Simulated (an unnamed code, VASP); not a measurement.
## NaH: VASP beside the unnamed code

Wanted: the spread between two codes on one cell, functional and k mesh. The cell is taken from a series of runs on this material, whose earlier steps may have relaxed, scaled, displaced or heated it; both programs get it as it stands.

Main program and level: unnamed code; plane waves, with VASP 6.6.1 beside it; PBEsol.

**1. Set-up**

Symmetry: Fm-3m, No. 225, cubic system. The conventional cell has a = 4.767 Å, b = 4.767 Å, c = 4.767 Å, α = 90.00°, β = 90.00°, γ = 90.00°. Nearest to Na lie 6 H at 2.38 Å. Nearest to H lie 6 Na at 2.38 Å. Farther neighbours are not listed.

**2. The unnamed code: zone-centre phonons, PBEsol**

The unnamed code runs on its default PAW (the set named soft_2) files.

Second derivatives magnify differences that forces hide, and they need a tight electronic threshold.

The input, input.yaml:

```yaml
crystal:
  lattice:
    - [0.0, 2.3836499165, 2.3836499165]
    - [2.3836499165, 0.0, 2.3836499165]
    - [2.3836499165, 2.3836499165, 0.0]
  atoms:
    - { symbol: Na, position: [0.0, 0.0, 0.0] }
    - { symbol: H, position: [0.5, 0.5, 0.5] }
kpoints:
  mp_grid: { grid: [8, 8, 8] }
hamiltonian:
  xc: pbesol
scf:
  occupations: { method: fixed }
output:
  eigenvalues: true
phonons:
  method: dfpt
  dielectric: true
  rigid_motions: translations
  qmesh: [4, 4, 4]
  temperatures: { t_max: 1000, t_step: 50 }
  qpath:
    path:
      - [[0.0, 0.0, 0.0], [0.5, 0.0, 0.5], [0.625, 0.25, 0.625]]
      - [[0.375, 0.375, 0.75], [0.0, 0.0, 0.0], [0.5, 0.5, 0.5], [0.5, 0.25, 0.75], [0.5, 0.0, 0.5]]
    npoints: 10
```

On the command line:

```sh
dft run input.yaml --threads 2 --pin off --max-ram 5120MiB --backend cpu --events-out ev --progress --plain --runs-dir out
```

Numbers of over 12 decimals in the logs are rounded to 6 here.

The program printed:

```text
Engine: dft, aarch64-unknown-linux-gnu
Pseudopotentials: kind: paw
Pseudopotential: Na, paw, valence charge 9, recommended cutoff 420 eV (normal), Na.paw
Pseudopotential: H, paw, valence charge 1, recommended cutoff 420 eV (normal), H.paw
Functional definition: PBEsol
  exchange = pbesol_x
  correlation = pbesol_c
Crystal: 2 atoms, lattice volume = 27.087 Å³
Basis set: ecut = 420 eV, 531 PW (Γ), exchange–correlation on 48×48×48 points (8 copies of the dense FFT grid, shifted against one another)
Bands: 9, of which v1, the nominal top of the filled ones, is band 5 counted from 1 (4 counted from 0)
Symmetry: 48 space group operations
k-points: 59 of 512 (irreducible under 8 space group operations, time reversal used)
Non-local potential: Na, projectors of the file, l = 0: 3, l = 1: 2, l = 2: 1
Non-local potential: H, projectors of the file, l = 0: 2, l = 1: 1
PAW form: soft (Blöchl's): semilocal exchange-correlation on the pseudo side does not see the compensation charge
PAW frozen core: Na, regenerated for the run's functional, and the local potential with it (the file was generated under x = pbe(κ = 0.804, μ = 0.219515), c = pbe(β = 0.066725))
PAW one-centre angular grid: Na, 110 points (default); XC on 64 Gauss nodes
PAW one-centre angular grid: H, 110 points (default); XC on 64 Gauss nodes
Initial density: superposition of atomic densities (neutral atoms: chi_scale 0, normalization atom), corrected by the library's trained network
Initial wavefunctions: pseudopotential atomic-orbital guess
Functional: x = pbesol(κ = 0.804, μ = 0.123457), c = pbesol(β = 0.046)
SCF iter   1: F=—  HF=-1491.914229 eV  |F-HF|=—  |Δ(HF+E_count)|=         —  Δρ=6.69e-3  dr2=1.03e-2  ethr=1.77e-3  ⟨swp⟩=4.4  Hψ=2971  notcnv=0  defer=113
preconditioner: auto → none  [insulator: Δε(μ)=3.532 eV  Ē_g=11.191 eV  n_scr=8 (ndim 8)  ℏωp=10.1 eV  f_vac=0.000  ε∞_Penn≈1.8]
SCF iter   2: F=—  HF=-1491.910379 eV  |F-HF|=—  |Δ(HF+E_count)|=   3.85e-3  Δρ=1.94e-3  dr2=9.30e-4  ethr=1.03e-4  ⟨swp⟩=1.7  Hψ=1059  notcnv=0  defer=100
SCF iter   3: F=—  HF=-1491.910095 eV  |F-HF|=—  |Δ(HF+E_count)|=   2.84e-4  Δρ=8.97e-5  dr2=1.14e-6  ethr=9.30e-6  ⟨swp⟩=2.0  Hψ=702  notcnv=0  defer=116
SCF iter   4: F=—  HF=-1491.910097 eV  |F-HF|=—  |Δ(HF+E_count)|=   2.02e-6  Δρ=2.96e-5  dr2=1.29e-7  ethr=1.14e-8  ⟨swp⟩=2.2  Hψ=646  notcnv=0  defer=47
SCF iter   5: F=—  HF=-1491.910097 eV  |F-HF|=—  |Δ(HF+E_count)|=   3.01e-7  Δρ=4.70e-6  dr2=5.21e-9  ethr=1.29e-9  ⟨swp⟩=3.0  Hψ=826  notcnv=0  defer=49
SCF iter   6: F=-1491.910097 eV  HF=-1491.910097 eV  |F-HF|=1.34e-11  |Δ(HF+E_count)|=  4.14e-10  Δρ=3.57e-7  dr2=1.07e-11  ethr=1.00e-12  ⟨swp⟩=5.9  Hψ=3324  notcnv=0
SCF 1 converged in 6 iterations: F = -1491.910097 eV  dr2 = 1.07e-11
  greatest PAW one-centre occupation: 0.999 electrons in one spin orbital (limit 2), on the Na atom at site 0 (counted from 0), in its partial waves of l = 0
DFPT response loops at Γ: preconditioner auto → none (the input reference at scf.mixing.eps_inf says where Resta's filter doesn't serve); β = 0.50; Broyden in place of MSR1
── the response to a field inside a basis, on 8×8×8 k-points: an SCF that follows is theirs, and a resumed run solves both again ──
Bands: 6, of which v1, the nominal top of the filled ones, is band 5 counted from 1 (4 counted from 0)
k-points: 60 of 512 (irreducible under 12 space group operations)
Initial density: handed on by an earlier stage of this run
Initial wavefunctions: pseudopotential atomic-orbital guess (no wavefunctions were taken with the density)
Eigensolver: Dense (60 Hₖ)
SCF iter   1: F=—  HF=-1491.910281 eV  |F-HF|=—  |Δ(HF+E_count)|=         —  Δρ=2.42e-4  dr2=2.23e-6  ethr=1.00e-1
preconditioner: auto → none  [insulator: Δε(μ)=3.792 eV  Ē_g=6.890 eV  n_scr=8 (ndim 8)  ℏωp=10.1 eV  f_vac=0.000  ε∞_Penn≈3.1]
SCF iter   2: F=—  HF=-1491.910284 eV  |F-HF|=—  |Δ(HF+E_count)|=   3.21e-6  Δρ=1.20e-4  dr2=5.37e-7  ethr=2.23e-8
SCF iter   3: F=-1491.910285 eV  HF=-1491.910285 eV  |F-HF|=1.37e-9  |Δ(HF+E_count)|=   1.24e-6  Δρ=1.32e-5  dr2=9.77e-9  ethr=5.37e-9
SCF 1 converged in 3 iterations: F = -1491.910285 eV  dr2 = 9.77e-9
DFPT response loops at Γ: mixed as the last ones told, above
NSCF: frozen V_eff on 29 k-points
NSCF: frozen V_eff on 576 k-points
DFPT response loops at q = (0, 0, 0.25) (fractional): mixed as the last ones told, above
NSCF: frozen V_eff on 300 k-points
DFPT response loops at q = (0, 0, -0.5) (fractional): mixed as the last ones told, above
NSCF: frozen V_eff on 328 k-points
DFPT response loops at q = (0, 0.25, 0.25) (fractional): mixed as the last ones told, above
NSCF: frozen V_eff on 1024 k-points
DFPT response loops at q = (0, 0.25, -0.5) (fractional): mixed as the last ones told, above
NSCF: frozen V_eff on 576 k-points
DFPT response loops at q = (0, 0.25, -0.25) (fractional): mixed as the last ones told, above
NSCF: frozen V_eff on 190 k-points
DFPT response loops at q = (0, -0.5, -0.5) (fractional): mixed as the last ones told, above
NSCF: frozen V_eff on 328 k-points
DFPT response loops at q = (0.25, -0.5, -0.25) (fractional): mixed as the last ones told, above
SCF converged after 6 iterations
Free energy (F): -1491.910097 eV
Harris-Foulkes:  -1491.910097 eV  (|F-HF|=1.34e-11)
Internal energy: -1491.910097 eV  (E = F + TS)
E sigma→0 (E₀):  -1491.910097 eV
Fermi energy:    1.057784 eV
--- Per-component energies (eV) ---
  E_band       = -223.498265
  E_kinetic    = 133.989391
  E_local      = -1315.350013  (includes V_loc(G=0)·N_el)
  E_nonlocal   = 117.305362
  E_hartree    = 470.561588
  E_xc         = -47.264988
  E_vxc        = -61.215071  (∫ρ·V_xc dr)
  E_paw        = -253.789156  (= ΣΔE_a)
  E_vpaw       = -39.350308  (= ΣTr[D̂ρ^β])
  E_aug_tail   = -0.000841  (compensation charges beyond the density's cutoff)
  E_ewald      = -597.416133
  E_core_change = 0.054694  (= ΣΔE_core)
  E_smearing   = -0.000000  (= −TS)
  E_closure    = 0.000000  (closes the sum)
  Σ components = -1491.910097   (vs F -1491.910097, Δ=0.00e0)
--- Band table (eV; the first three rows and the last of 59) ---
  k-point 0: bands = ["-48.8420", "-20.8821", "-20.8821", "-20.8821", "-2.7720", "11.8407", "16.7332", "16.7332", "16.7332"]
  k-point 1: bands = ["-48.8408", "-20.8986", "-20.8840", "-20.8840", "-2.4926", "10.8675", "14.1163", "15.9724", "15.9724"]
  k-point 2: bands = ["-48.8378", "-20.9380", "-20.8887", "-20.8887", "-1.6967", "8.3576", "12.6970", "15.1727", "15.1727"]
  k-point 58: bands = ["-48.8309", "-20.9499", "-20.9499", "-20.9219", "1.0578", "6.9642", "6.9642", "9.5305", "17.8101"]
--- Phonons (Γ-DFPT): 2 representative perturbations + reference, on 59 of 512 k-points (Σ response iterations 7) ---
  k mesh reduced under 8 symmetry operations, with k and −k counted as one. Each operation leaves every solved perturbation unchanged. A smaller set is not considered because the run solves the response to a homogeneous field
  ASR residual: 2.381e-4 → 0.000e0 eV/Å²; symmetrization residual: 1.918e-7 eV/Å²
  ASR residual per site (eV/Å²): 1.28e-4 2.38e-4
  Γ frequencies (cm⁻¹): 0.00 0.00 0.00 534.37 534.37 534.37
  ε∞ (high-frequency dielectric tensor):
        3.252821    -0.000000    -0.000000
       -0.000000     3.252821     0.000000
       -0.000000     0.000000     3.252821
  ε⁰ (static dielectric tensor: ions relaxed, cell fixed):
        9.261004    -0.000000     0.000000
       -0.000000     9.261004     0.000000
        0.000000     0.000000     9.261004
  ε⁰ − ε∞ (ionic part):
        6.008182     0.000000     0.000000
        0.000000     6.008182     0.000000
        0.000000     0.000000     6.008182
  softest optical mode at Γ: 534.37 cm⁻¹; the repairs (sum rule, projections) moved no ω² at Γ by more than (8.03 cm⁻¹)²
  Born effective charges Z* (e; rows j = field, columns β = displacement):
    site 0:
         0.95498   -0.00000    0.00000
         0.00000    0.95498    0.00000
         0.00000    0.00000    0.95498
    site 1:
        -0.95498    0.00000   -0.00000
        -0.00000   -0.95498   -0.00000
        -0.00000   -0.00000   -0.95498
  Z* charge neutrality: 1.425e-4 e pre-enforcement
  solved inside a basis spanned on kpoints, on 8×8×8 k-points, its susceptibility summed on 12×12×12: ε∞ is read to err by 6.9e-3, Z* by 9.6e-3 e (field_mesh: kpoints solves on kpoints); Z* is corrected for what the basis lacks
  optical modes at Γ without the LO–TO term, one row a degenerate level:
      ω (cm⁻¹)  modes    IR ((D/Å)²/amu)
        534.37      3            65.3652
  optical modes at Γ + LO–TO along q̂ = [1.0000, 0.0000, 0.0000]:
      ω (cm⁻¹)  modes    IR ((D/Å)²/amu)
        534.37      2            43.5768
        901.66      1            21.7884
  optical modes at Γ + LO–TO along q̂ = [0.0000, 1.0000, 0.0000]:
      ω (cm⁻¹)  modes    IR ((D/Å)²/amu)
        534.37      2            43.5768
        901.66      1            21.7884
  optical modes at Γ + LO–TO along q̂ = [0.0000, 0.0000, 1.0000]:
      ω (cm⁻¹)  modes    IR ((D/Å)²/amu)
        534.37      2            43.5768
        901.66      1            21.7884
--- Phonons (arbitrary-q DFPT): 8 irreducible q on the 4×4×4 mesh ---
  q = [0.0000, 0.0000, 0.0000] (star 1, of the zone-centre solve; hermiticity 3.78e-7, symmetrization 6.75e-13): -0.00 0.00 0.00 534.37 534.37 534.37
  q = [0.0000, 0.0000, 0.2500] (star 8, 2 solved perturbations on 288 of 512 k-point pairs; hermiticity 1.96e-7, symmetrization 5.31e-13): 94.76 94.76 168.60 568.97 568.97 895.71
  q = [0.0000, 0.0000, -0.5000] (star 4, 2 solved perturbations on 150 of 512 k-point pairs; hermiticity 9.54e-9, symmetrization 4.77e-9): 127.44 127.44 242.46 599.01 599.01 885.91
  q = [0.0000, 0.2500, 0.2500] (star 6, 4 solved perturbations in 528 linear systems a pass and spin channel, the states on 164 of 512 k-point pairs; hermiticity 1.98e-7, symmetrization 7.75e-13): 108.51 108.51 168.48 624.20 624.20 874.38
  q = [0.0000, 0.2500, -0.5000] (star 24, 4 solved perturbations in 1600 linear systems a pass and spin channel, the states on 512 of 512 k-point pairs; hermiticity 1.18e-7, symmetrization 5.65e-8): 133.76 156.87 208.53 647.53 699.24 844.51
  q = [0.0000, 0.2500, -0.2500] (star 12, 4 solved perturbations in 904 linear systems a pass and spin channel, the states on 288 of 512 k-point pairs; hermiticity 1.72e-7, symmetrization 9.18e-13): 126.13 155.17 200.10 593.66 700.29 853.46
  q = [0.0000, -0.5000, -0.5000] (star 3, 4 solved perturbations in 308 linear systems a pass and spin channel, the states on 95 of 512 k-point pairs; hermiticity 4.43e-8, symmetrization 1.37e-9): 141.32 141.32 209.31 692.03 692.03 847.93
  q = [0.2500, -0.5000, -0.2500] (star 6, 4 solved perturbations in 502 linear systems a pass and spin channel, the states on 164 of 512 k-point pairs; hermiticity 1.45e-8, symmetrization 2.87e-9): 156.95 183.04 183.04 696.70 772.75 772.75
  sum rule: each row above includes the acoustic sum rule's correction from the zone centre's row sums; it moved no ω² by more than (8.01 cm⁻¹)²
  mesh force constants: q→R imaginary residual 2.14e-18; ASR residual 2.381e-4 → 0.000e0 eV/Å²; symmetrization residual 1.554e-15 eV/Å²
  interpolated dispersion: 63 rows × 6 modes
  density of states and harmonic sums: on the 24×24×24 q-mesh, interpolated from the force constants of a 4×4×4 supercell (with the dipole–dipole term)
  largest difference from the sums on the solved wave vectors: F 1.03e-2 eV, S 1.44e-5 and C_V 3.94e-6 eV/K
  zero-point energy: 0.162232 eV/cell   skipped modes (ω ≤ 0): 3   left out of the sums: 3.62e-5 of the cell's modes: C_V's classical limit lies that fraction below 3 k_B per atom; for a crystal, a wire or a layer, F and S can be off by more, and a phonons.interpolated_qmesh denser along its periods is the remedy for the sampling
```

It took 45 s on 2 threads of Arm Neoverse V1, shared host.

[end of part 1 of 2]

[Lines on the potential files, build, host, timing and source positions are cut from VASP's logs without a mark.]

[Logs are printed without paths, hosts, clocks, repeated set-up lines and the standing remarks that a program may print on its own settings, such as how far it seeks lower states.]

[Hosts, paths, dates, database ids (printed as entryN), source tags and the programs' standing remarks are cut or masked in the printed files.]

[VASP runs that did not converge can be left out without a line of their own.]
